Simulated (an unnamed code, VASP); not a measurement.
# CuF2 (CuF2 monolayer): VASP beside the unnamed code, part 2 of 2

Aim: how closely do two programs agree when they are given the same cell, functional and k mesh? The cell is taken from a series of runs on this material, whose earlier steps may have relaxed, scaled, displaced or heated it; both programs get it as it stands.

VASP 6.6.1 and the unnamed code.

So far: The starting structure; the unnamed code: single point, r2SCAN, DFT+U.

## (3) VASP: single point, r2SCAN, DFT+U

Level of this step: r2SCAN, DFT+U (Cu d 3.9 eV), spin-polarised from a ferromagnetic start; plane waves and PAW (Cu, F) (VASP).

The same cell, functional, mesh and smearing now go to VASP, with its own data sets.

Lines of VASP's logs that name or quote its potential files are left out.

File INCAR:

```
SYSTEM = CuF2
PREC = Accurate
ENCUT = 580
EDIFF = 1E-06
NELM = 200
ISMEAR = -1
SIGMA = 0.03
LREAL = .FALSE.
ALGO = Normal
METAGGA = R2SCAN
LASPH = .TRUE.
NBANDS = 53
ISPIN = 2
MAGMOM = 0.81 0.81 0.81 0.07 0.07 0.07 0.09 0.09 0.09
LDAU = .TRUE.
LDAUTYPE = 2
LDAUL = 2 -1
LDAUU = 3.9 0
LDAUJ = 0 0
LDAUPRINT = 1
LMAXMIX = 4
LORBIT = 11
LWAVE = .FALSE.
LCHARG = .FALSE.
ISIF = 2
GGA_COMPAT = .FALSE.
LMIXTAU = .TRUE.
KPAR = 2
```

File POSCAR:

```
CuF2
1.0
    3.5088301200      0.0000000000      0.0000000000
    0.0000000000     11.1983940000      0.0000000000
    0.0000000000      0.0000000000     15.0000000000
Cu F
3 6
Direct
    0.0000000000      1.0000000000      0.5000000000
    0.0000000000      0.3333333333      0.5000000000
    0.0000000000      0.6666666667      0.5000000000
    0.5000000000      1.0000000000      0.5000000000
    0.5000000000      0.3333333333      0.5000000000
    0.5000000000      0.6666666667      0.5000000000
    0.0000000000      0.1666666667      0.5000000000
    0.0000000000      0.5000000000      0.5000000000
    0.0000000000      0.8333333333      0.5000000000
```

File KPOINTS:

```
Automatic mesh
0
Gamma
7 3 1
0 0 0
```

The projector-augmented-wave data sets are Cu and F (PBE family, release 64).

Command:

```sh
mpirun -np 2 vasp_std
```

Numbers of over 12 decimals in the logs are rounded to 6 here.

What it wrote:

```text
[banner, memory and clock lines left out]
running    2 mpi-ranks, on    1 nodes
 distrk:  each k-point on    1 cores,    2 groups
 distr:  one band on    1 cores,    1 groups

 POSCAR found type information on POSCAR CuF
 POSCAR found :  2 types and       9 ions
|                                                                             |
|               ----> ADVICE to this user running VASP <----                  |
|                                                                             |
|     You enforced a specific xc type in the INCAR file but a different       |
|     [... a line on the potential file left out ...]
|     I HOPE YOU KNOW WHAT YOU ARE DOING!                                     |
|                                                                             |

 LDA part: xc-table for (None), standard interpolation
 POSCAR, INCAR and KPOINTS ok, starting setup
 FFT: planning ... GRIDC
 FFT: planning ... GRID_SOFT
 FFT: planning ... GRID
 WAVECAR not read
 entering main loop
       N       E                     dE             d eps       ncg     rms          rms(c)
DAV:   1     0.853261715226E+03    0.85326E+03   -0.30281E+04  1696   0.127E+03
DAV:   2     0.944155123523E+02   -0.75885E+03   -0.67638E+03  2072   0.327E+02
DAV:   3    -0.783546959572E+02   -0.17277E+03   -0.16973E+03  2339   0.187E+02
DAV:   4    -0.872917284451E+02   -0.89370E+01   -0.89156E+01  2259   0.564E+01
DAV:   5    -0.874269137273E+02   -0.13519E+00   -0.13506E+00  2313   0.729E+00    0.176E+01
DAV:   6    -0.723682378193E+02    0.15059E+02   -0.43595E+01  2608   0.102E+02    0.717E+00
DAV:   7    -0.653750419609E+02    0.69932E+01   -0.82249E+00  2432   0.208E+01    0.414E+00
DAV:   8    -0.678300896683E+02   -0.24550E+01   -0.68338E-01  2321   0.129E+01    0.261E+00
DAV:   9    -0.636639079474E+02    0.41662E+01   -0.14081E+00  2274   0.138E+01    0.153E+00
DAV:  10    -0.634674671670E+02    0.19644E+00   -0.26796E-01  2397   0.449E+00    0.747E-01
DAV:  11    -0.635778492393E+02   -0.11038E+00   -0.85829E-02  2224   0.320E+00    0.217E-01
DAV:  12    -0.632306040057E+02    0.34725E+00   -0.38041E-02  2019   0.166E+00    0.139E-01
DAV:  13    -0.626952803196E+02    0.53532E+00   -0.18064E-01  1805   0.298E+00    0.159E-01
DAV:  14    -0.626861570029E+02    0.91233E-02   -0.93373E-02  1776   0.219E+00    0.188E-01
[...]
DAV:  35    -0.627152820832E+02    0.73114E-05   -0.12079E-05  1792   0.343E-02    0.379E-03
DAV:  36    -0.627152798739E+02    0.22093E-05   -0.66333E-06  1656   0.231E-02    0.248E-03
DAV:  37    -0.627152768983E+02    0.29756E-05   -0.47561E-06  1593   0.191E-02    0.157E-03
DAV:  38    -0.627152815263E+02   -0.46280E-05   -0.97745E-06  1568   0.265E-02    0.746E-04
DAV:  39    -0.627152826162E+02   -0.10899E-05   -0.14264E-06  1454   0.106E-02    0.336E-04
DAV:  40    -0.627152887436E+02   -0.61274E-05   -0.62386E-06  1568   0.202E-02    0.247E-04
DAV:  41    -0.627152906061E+02   -0.18624E-05   -0.44612E-06  1568   0.173E-02    0.190E-04
DAV:  42    -0.627152900963E+02    0.50978E-06   -0.20071E-06  1528   0.115E-02
   1 F= -.62715290E+02 E0= -.62715290E+02  d E =-.340097E-11  mag=     3.0000
```

From OUTCAR (step 3):

```text
ion  position               nearest neighbor table
   1  0.000  0.000  0.500-   4 1.75   4 1.75   9 1.87   7 1.87
   2  0.000  0.333  0.500-   5 1.75   5 1.75   7 1.87   8 1.87
   3  0.000  0.667  0.500-   6 1.75   6 1.75   9 1.87   8 1.87
   4  0.500  0.000  0.500-   1 1.75   1 1.75
   5  0.500  0.333  0.500-   2 1.75   2 1.75
   6  0.500  0.667  0.500-   3 1.75   3 1.75
   7  0.000  0.167  0.500-   2 1.87   1 1.87
   8  0.000  0.500  0.500-   2 1.87   3 1.87
   9  0.000  0.833  0.500-   3 1.87   1 1.87

  LATTYP: Found a simple orthorhombic cell.
 ALAT       =     3.5088301200
 B/A-ratio  =     3.1914893617
 C/A-ratio  =     4.2749291037

 Subroutine GETGRP returns: Found  8 space group operations
 (whereof  8 operations were pure point group operations)

The static configuration has the point symmetry D_2h.

 Found      8 irreducible k-points:

   k-points           NKPTS =      8   k-points in BZ     NKDIM =      8   number of bands    NBANDS=     53

   dimension x,y,z NGX =    28 NGY =   90 NGZ =  120
   dimension x,y,z NGXF=    56 NGYF=  180 NGZF=  240

   ENCUT  =  580.0 eV  42.63 Ry    6.53 a.u.   6.89 21.99 29.46*2*pi/ulx,y,z

   NELECT =      75.0000    total number of electrons

 k-points in reciprocal lattice and weights: Automatic mesh
   0.00000000  0.00000000  0.00000000       0.048
   0.14285714  0.00000000  0.00000000       0.095
   0.28571429  0.00000000  0.00000000       0.095
   0.42857143  0.00000000  0.00000000       0.095
   0.00000000  0.33333333  0.00000000       0.095
   0.14285714  0.33333333  0.00000000       0.190
   0.28571429  0.33333333  0.00000000       0.190
   0.42857143  0.33333333  0.00000000       0.190

atom =   1  type =  1  l = 2

 onsite density matrix

spin component  1

  0.9922  0.0000  0.0000 -0.0000 -0.0000
  0.0000  0.9806 -0.0000 -0.0000  0.0000
  0.0000 -0.0000  0.9669 -0.0000 -0.0035
 -0.0000 -0.0000 -0.0000  0.9852 -0.0000
 -0.0000  0.0000 -0.0035 -0.0000  1.0541

spin component  2

  0.9921 -0.0000  0.0000 -0.0000  0.0000
 -0.0000  0.9792  0.0000 -0.0000  0.0000
  0.0000  0.0000  0.9573 -0.0000  0.0213
 -0.0000 -0.0000 -0.0000  0.9840 -0.0000
  0.0000  0.0000  0.0213 -0.0000  0.2243

 occupancies and eigenvectors

  o =  0.2237  v =  0.0000  0.0000  0.0000  0.0000  0.0000  0.0000 -0.0000 -0.0291  0.0000  0.9996      0.0000  0.0000  0.0000  0.0000  0.0000  0.0000  0.0000  0.0000  0.0000  0.0000
  o =  0.9579  v =  0.0000  0.0000  0.0000  0.0000  0.0000  0.0000 -0.0000 -0.9996 -0.0000 -0.0291      0.0000  0.0000  0.0000  0.0000  0.0000  0.0000  0.0000  0.0000  0.0000  0.0000
  o =  0.9668  v =  0.0000  0.0000  0.9992  0.0000  0.0396  0.0000  0.0000  0.0000  0.0000  0.0000      0.0000  0.0000  0.0000  0.0000  0.0000  0.0000  0.0000  0.0000  0.0000  0.0000
  o =  0.9792  v =  0.0000  0.0000  0.0000  0.0000  0.0000  0.0000  1.0000 -0.0000  0.0000 -0.0000      0.0000  0.0000  0.0000  0.0000  0.0000  0.0000  0.0000  0.0000  0.0000  0.0000
  o =  0.9806  v =  0.0000  1.0000 -0.0000  0.0000  0.0000  0.0000  0.0000  0.0000  0.0000  0.0000      0.0000  0.0000  0.0000  0.0000  0.0000  0.0000  0.0000  0.0000  0.0000  0.0000
  o =  0.9840  v =  0.0000  0.0000  0.0000  0.0000  0.0000  0.0000  0.0000  0.0000 -1.0000  0.0000      0.0000  0.0000  0.0000  0.0000  0.0000  0.0000  0.0000  0.0000  0.0000  0.0000
  o =  0.9852  v =  0.0000  0.0000  0.0000 -1.0000 -0.0000  0.0000  0.0000  0.0000  0.0000  0.0000      0.0000  0.0000  0.0000  0.0000  0.0000  0.0000  0.0000  0.0000  0.0000  0.0000
  o =  0.9921  v =  0.0000  0.0000  0.0000  0.0000  0.0000  1.0000  0.0000  0.0000  0.0000  0.0000      0.0000  0.0000  0.0000  0.0000  0.0000  0.0000  0.0000  0.0000  0.0000  0.0000
  o =  0.9922  v =  1.0000  0.0000  0.0000  0.0000  0.0000  0.0000  0.0000  0.0000  0.0000  0.0000      0.0000  0.0000  0.0000  0.0000  0.0000  0.0000  0.0000  0.0000  0.0000  0.0000
  o =  1.0543  v =  0.0000  0.0000  0.0396 -0.0000 -0.9992  0.0000  0.0000  0.0000  0.0000  0.0000      0.0000  0.0000  0.0000  0.0000  0.0000  0.0000  0.0000  0.0000  0.0000  0.0000

atom =   2  type =  1  l = 2

 onsite density matrix

spin component  1

  0.9922 -0.0000  0.0000 -0.0000 -0.0000
 -0.0000  0.9806 -0.0000  0.0000  0.0000
  0.0000 -0.0000  0.9669 -0.0000 -0.0035
 -0.0000  0.0000 -0.0000  0.9852 -0.0000
 -0.0000  0.0000 -0.0035 -0.0000  1.0541

spin component  2

  0.9921  0.0000 -0.0000 -0.0000  0.0000
  0.0000  0.9792  0.0000  0.0000  0.0000
 -0.0000  0.0000  0.9573  0.0000  0.0213
 -0.0000  0.0000  0.0000  0.9840  0.0000
  0.0000  0.0000  0.0213  0.0000  0.2243

 occupancies and eigenvectors

  o =  0.2237  v =  0.0000  0.0000  0.0000  0.0000  0.0000  0.0000  0.0000  0.0291 -0.0000 -0.9996      0.0000  0.0000  0.0000  0.0000  0.0000  0.0000  0.0000  0.0000  0.0000  0.0000
  o =  0.9579  v =  0.0000  0.0000  0.0000  0.0000  0.0000  0.0000 -0.0000 -0.9996 -0.0000 -0.0291      0.0000  0.0000  0.0000  0.0000  0.0000  0.0000  0.0000  0.0000  0.0000  0.0000
[...]
o =  0.9806  v =  0.0000  1.0000  0.0000  0.0000 -0.0000  0.0000  0.0000  0.0000  0.0000  0.0000      0.0000  0.0000  0.0000  0.0000  0.0000  0.0000  0.0000  0.0000  0.0000  0.0000
  o =  0.9840  v =  0.0000  0.0000  0.0000  0.0000  0.0000  0.0000 -0.0000 -0.0000  1.0000 -0.0000      0.0000  0.0000  0.0000  0.0000  0.0000  0.0000  0.0000  0.0000  0.0000  0.0000
  o =  0.9852  v =  0.0000  0.0000 -0.0000 -1.0000 -0.0000  0.0000  0.0000  0.0000  0.0000  0.0000      0.0000  0.0000  0.0000  0.0000  0.0000  0.0000  0.0000  0.0000  0.0000  0.0000
  o =  0.9921  v =  0.0000  0.0000  0.0000  0.0000  0.0000  1.0000  0.0000  0.0000  0.0000  0.0000      0.0000  0.0000  0.0000  0.0000  0.0000  0.0000  0.0000  0.0000  0.0000  0.0000
  o =  0.9922  v =  1.0000  0.0000  0.0000  0.0000  0.0000  0.0000  0.0000  0.0000  0.0000  0.0000      0.0000  0.0000  0.0000  0.0000  0.0000  0.0000  0.0000  0.0000  0.0000  0.0000
  o =  1.0543  v =  0.0000 -0.0000  0.0396 -0.0000 -0.9992  0.0000  0.0000  0.0000  0.0000  0.0000      0.0000  0.0000  0.0000  0.0000  0.0000  0.0000  0.0000  0.0000  0.0000  0.0000

 average (electrostatic) potential at core
       1 -81.2453       2 -81.2453       3 -81.2453       4 -87.8458       5 -87.8458
       6 -87.8458       7 -87.0689       8 -87.0689       9 -87.0689

 E-fermi :  -4.4145

 spin component 1
 k-point     1 :       0.0000    0.0000    0.0000
  band No.  band energies     occupation
    ...
     35      -7.3774      1.00000
     36      -7.1514      1.00000
     37      -7.1514      1.00000
     38      -6.9984      1.00000
     39      -6.9984      1.00000
     40      -0.3282      0.00000
     41       1.1155      0.00000
     42       1.1965      0.00000
     43       1.1965      0.00000
     44       1.5209      0.00000
    ...

 k-point     2 :       0.1429    0.0000    0.0000
  band No.  band energies     occupation
    ...
     35      -7.2098      1.00000
     36      -7.1427      1.00000
     37      -7.1427      1.00000
     38      -6.8385      1.00000
     39      -6.8385      1.00000
     40       0.0403      0.00000
     41       1.3201      0.00000
     42       1.4662      0.00000
     43       1.4662      0.00000
     44       1.7815      0.00000
    ...

 k-point     3 :       0.2857    0.0000    0.0000
  band No.  band energies     occupation
    ...
     35      -7.1824      1.00000
     36      -7.1165      1.00000
     37      -7.1165      1.00000
     38      -6.0710      1.00000
     39      -6.0710      1.00000
     40       1.0120      0.00000
     41       1.9109      0.00000
     42       2.2565      0.00000
     43       2.2565      0.00000
     44       2.5543      0.00000
    ...

 k-point     4 :       0.4286    0.0000    0.0000
  band No.  band energies     occupation
    ...
     35      -7.0158      1.00000
     36      -6.9639      1.00000
     37      -6.9639      1.00000
     38      -5.5511      1.00000
     39      -5.5511      1.00000
     40       2.2999      0.00000
     41       2.7470      0.00000
     42       3.1596      0.00000
     43       3.1596      0.00000
     44       3.4354      0.00000
    ...

 k-point     5 :       0.0000    0.3333    0.0000
  band No.  band energies     occupation
    ...
     35      -7.3114      1.00000
     36      -7.2809      1.00000
     37      -7.1571      1.00000
     38      -6.9889      1.00000
     39      -6.9020      1.00000
     40      -0.1350      0.00000
     41       0.4054      0.00000
     42       1.2247      0.00000
     43       1.5462      0.00000
     44       1.6596      0.00000
    ...

 k-point     6 :       0.1429    0.3333    0.0000
  band No.  band energies     occupation
    ...
     35      -7.3106      1.00000
     36      -7.0509      1.00000
     37      -6.9825      1.00000
     38      -6.9583      1.00000
     39      -6.7600      1.00000
     40       0.2137      0.00000
     41       0.7114      0.00000
     42       1.4266      0.00000
     43       1.7387      0.00000
     44       1.9191      0.00000
    ...

  Total       20.6529709      2.6118985     -0.2930376     -0.0000000      0.0000000      0.0000000
  in kB       56.1414687      7.0999866     -0.7965712     -0.0000000      0.0000000      0.0000000
  external PRESSURE =      20.8149613 kB  Pullay stress =       0.0000000 kB

  energy-cutoff  :      580.00
  volume of cell :      589.40
      direct lattice vectors                 reciprocal lattice vectors
     3.508830120  0.000000000  0.000000000     0.284995274  0.000000000  0.000000000
     0.000000000 11.198394000  0.000000000     0.000000000  0.089298519  0.000000000
     0.000000000  0.000000000 15.000000000     0.000000000  0.000000000  0.066666667

 POSITION                                       TOTAL-FORCE (eV/Angst)
 -----------------------------------------------------------------------------------
      0.00000      0.00000      7.50000        -0.000000      0.000000     -0.000000
      0.00000      3.73280      7.50000         0.000000      0.000000      0.000000
      0.00000      7.46560      7.50000        -0.000000      0.000000     -0.000000
      1.75442      0.00000      7.50000         0.000000      0.000000      0.000000
      1.75442      3.73280      7.50000        -0.000000      0.000000     -0.000000
      1.75442      7.46560      7.50000        -0.000000     -0.000000      0.000000
      0.00000      1.86640      7.50000         0.000000      0.000000     -0.000000
      0.00000      5.59920      7.50000         0.000000      0.000000      0.000000
      0.00000      9.33199      7.50000         0.000000      0.000000      0.000000
 -----------------------------------------------------------------------------------
    total drift:                               -0.000000      0.000000      0.000000

  FREE ENERGIE OF THE ION-ELECTRON SYSTEM (eV)
  ---------------------------------------------------
  free  energy   TOTEN  =       -62.7152900963 eV

  energy  without entropy=      -62.7152900963  energy(sigma->0) =      -62.71529010

 total charge
# of ion       s       p       d       tot
------------------------------------------
    1        0.363   0.452   9.094   9.910
    2        0.363   0.452   9.094   9.910
    3        0.363   0.452   9.094   9.910
    4        1.732   4.457   0.000   6.189
    5        1.732   4.457   0.000   6.189
    6        1.732   4.457   0.000   6.189
    7        1.731   4.413   0.000   6.143
    8        1.731   4.413   0.000   6.143
    9        1.731   4.413   0.000   6.143
--------------------------------------------------
tot         11.478  27.966  27.282  66.726

 magnetization (x)
# of ion       s       p       d       tot
------------------------------------------
    1        0.010   0.011   0.842   0.862
    2        0.010   0.011   0.842   0.862
    3        0.010   0.011   0.842   0.862
    4        0.006   0.061   0.000   0.068
    5        0.006   0.061   0.000   0.068
    6        0.006   0.061   0.000   0.068
    7        0.007   0.075   0.000   0.082
    8        0.007   0.075   0.000   0.082
    9        0.007   0.075   0.000   0.082
--------------------------------------------------
tot          0.068   0.442   2.526   3.036

[... 6 further parts left out ...]
```

The magnetic state follows from one typed start and may not be the lowest.

## (4) Differences

Known differences besides the potentials themselves: VASP starts from the moments at which the unnamed code ended; U acts on the PAW sphere in VASP and on atomic orbitals in the unnamed code, so only states and trends compare; VASP keeps PBE cores, the unnamed code makes them for the functional; the data sets hold 99 valence electrons in the unnamed code (on its default PAW (the set named soft_2) files) and 75 in VASP; the cutoff is 500 eV in the unnamed code and 580 eV in VASP; site moments are counted in spheres of each program's own size. Total energies have different zeros and are not compared.

The two programs side by side:

```csv
quantity,unnamed code,VASP,difference
gap on the k mesh (eV),1.411,1.833,-0.422
total moment (μB),3.00,3.00,0.00
moment on Cu1 (μB),0.81,0.86,-0.06
moment on Cu2 (μB),0.81,0.86,-0.06
moment on Cu3 (μB),0.81,0.86,-0.06
moment on F8 (μB),0.09,0.08,+0.01
moment on F7 (μB),0.09,0.08,+0.01
moment on F9 (μB),0.09,0.08,+0.01
moment on F6 (μB),0.07,0.07,+0.01
moment on F4 (μB),0.07,0.07,+0.01
```

A gap on the mesh is an upper bound, since the band edges may lie between its points. Where the cell holds vacuum, a pressure given here is an average over it and none of the material.

## (5) Summary of results

```yaml
difference_in_gap_on_the_k_mesh_single_point_r2scan_dft_u: -0.42 eV
```

**Reading.** The difference in gap on the k mesh is -0.42 eV (single point, r2SCAN, DFT+U). The data sets hold unlike numbers of valence electrons (99 in the unnamed code and 75 in VASP), so part of the differences may come from the potentials. What causes the difference of the single point, r2SCAN, DFT+U pair stays open here. How closely two codes agree says nothing of how well the functional describes the real material.

[Lines on the potential files, build, host, timing and source positions are cut from VASP's logs without a mark.]

[Logs are printed without paths, hosts, clocks, repeated set-up lines and the standing remarks that a program may print on its own settings, such as how far it seeks lower states.]

[Hosts, paths, dates, database ids (printed as entryN), source tags and the programs' standing remarks are cut or masked in the printed files.]

[VASP runs that did not converge can be left out without a line of their own.]
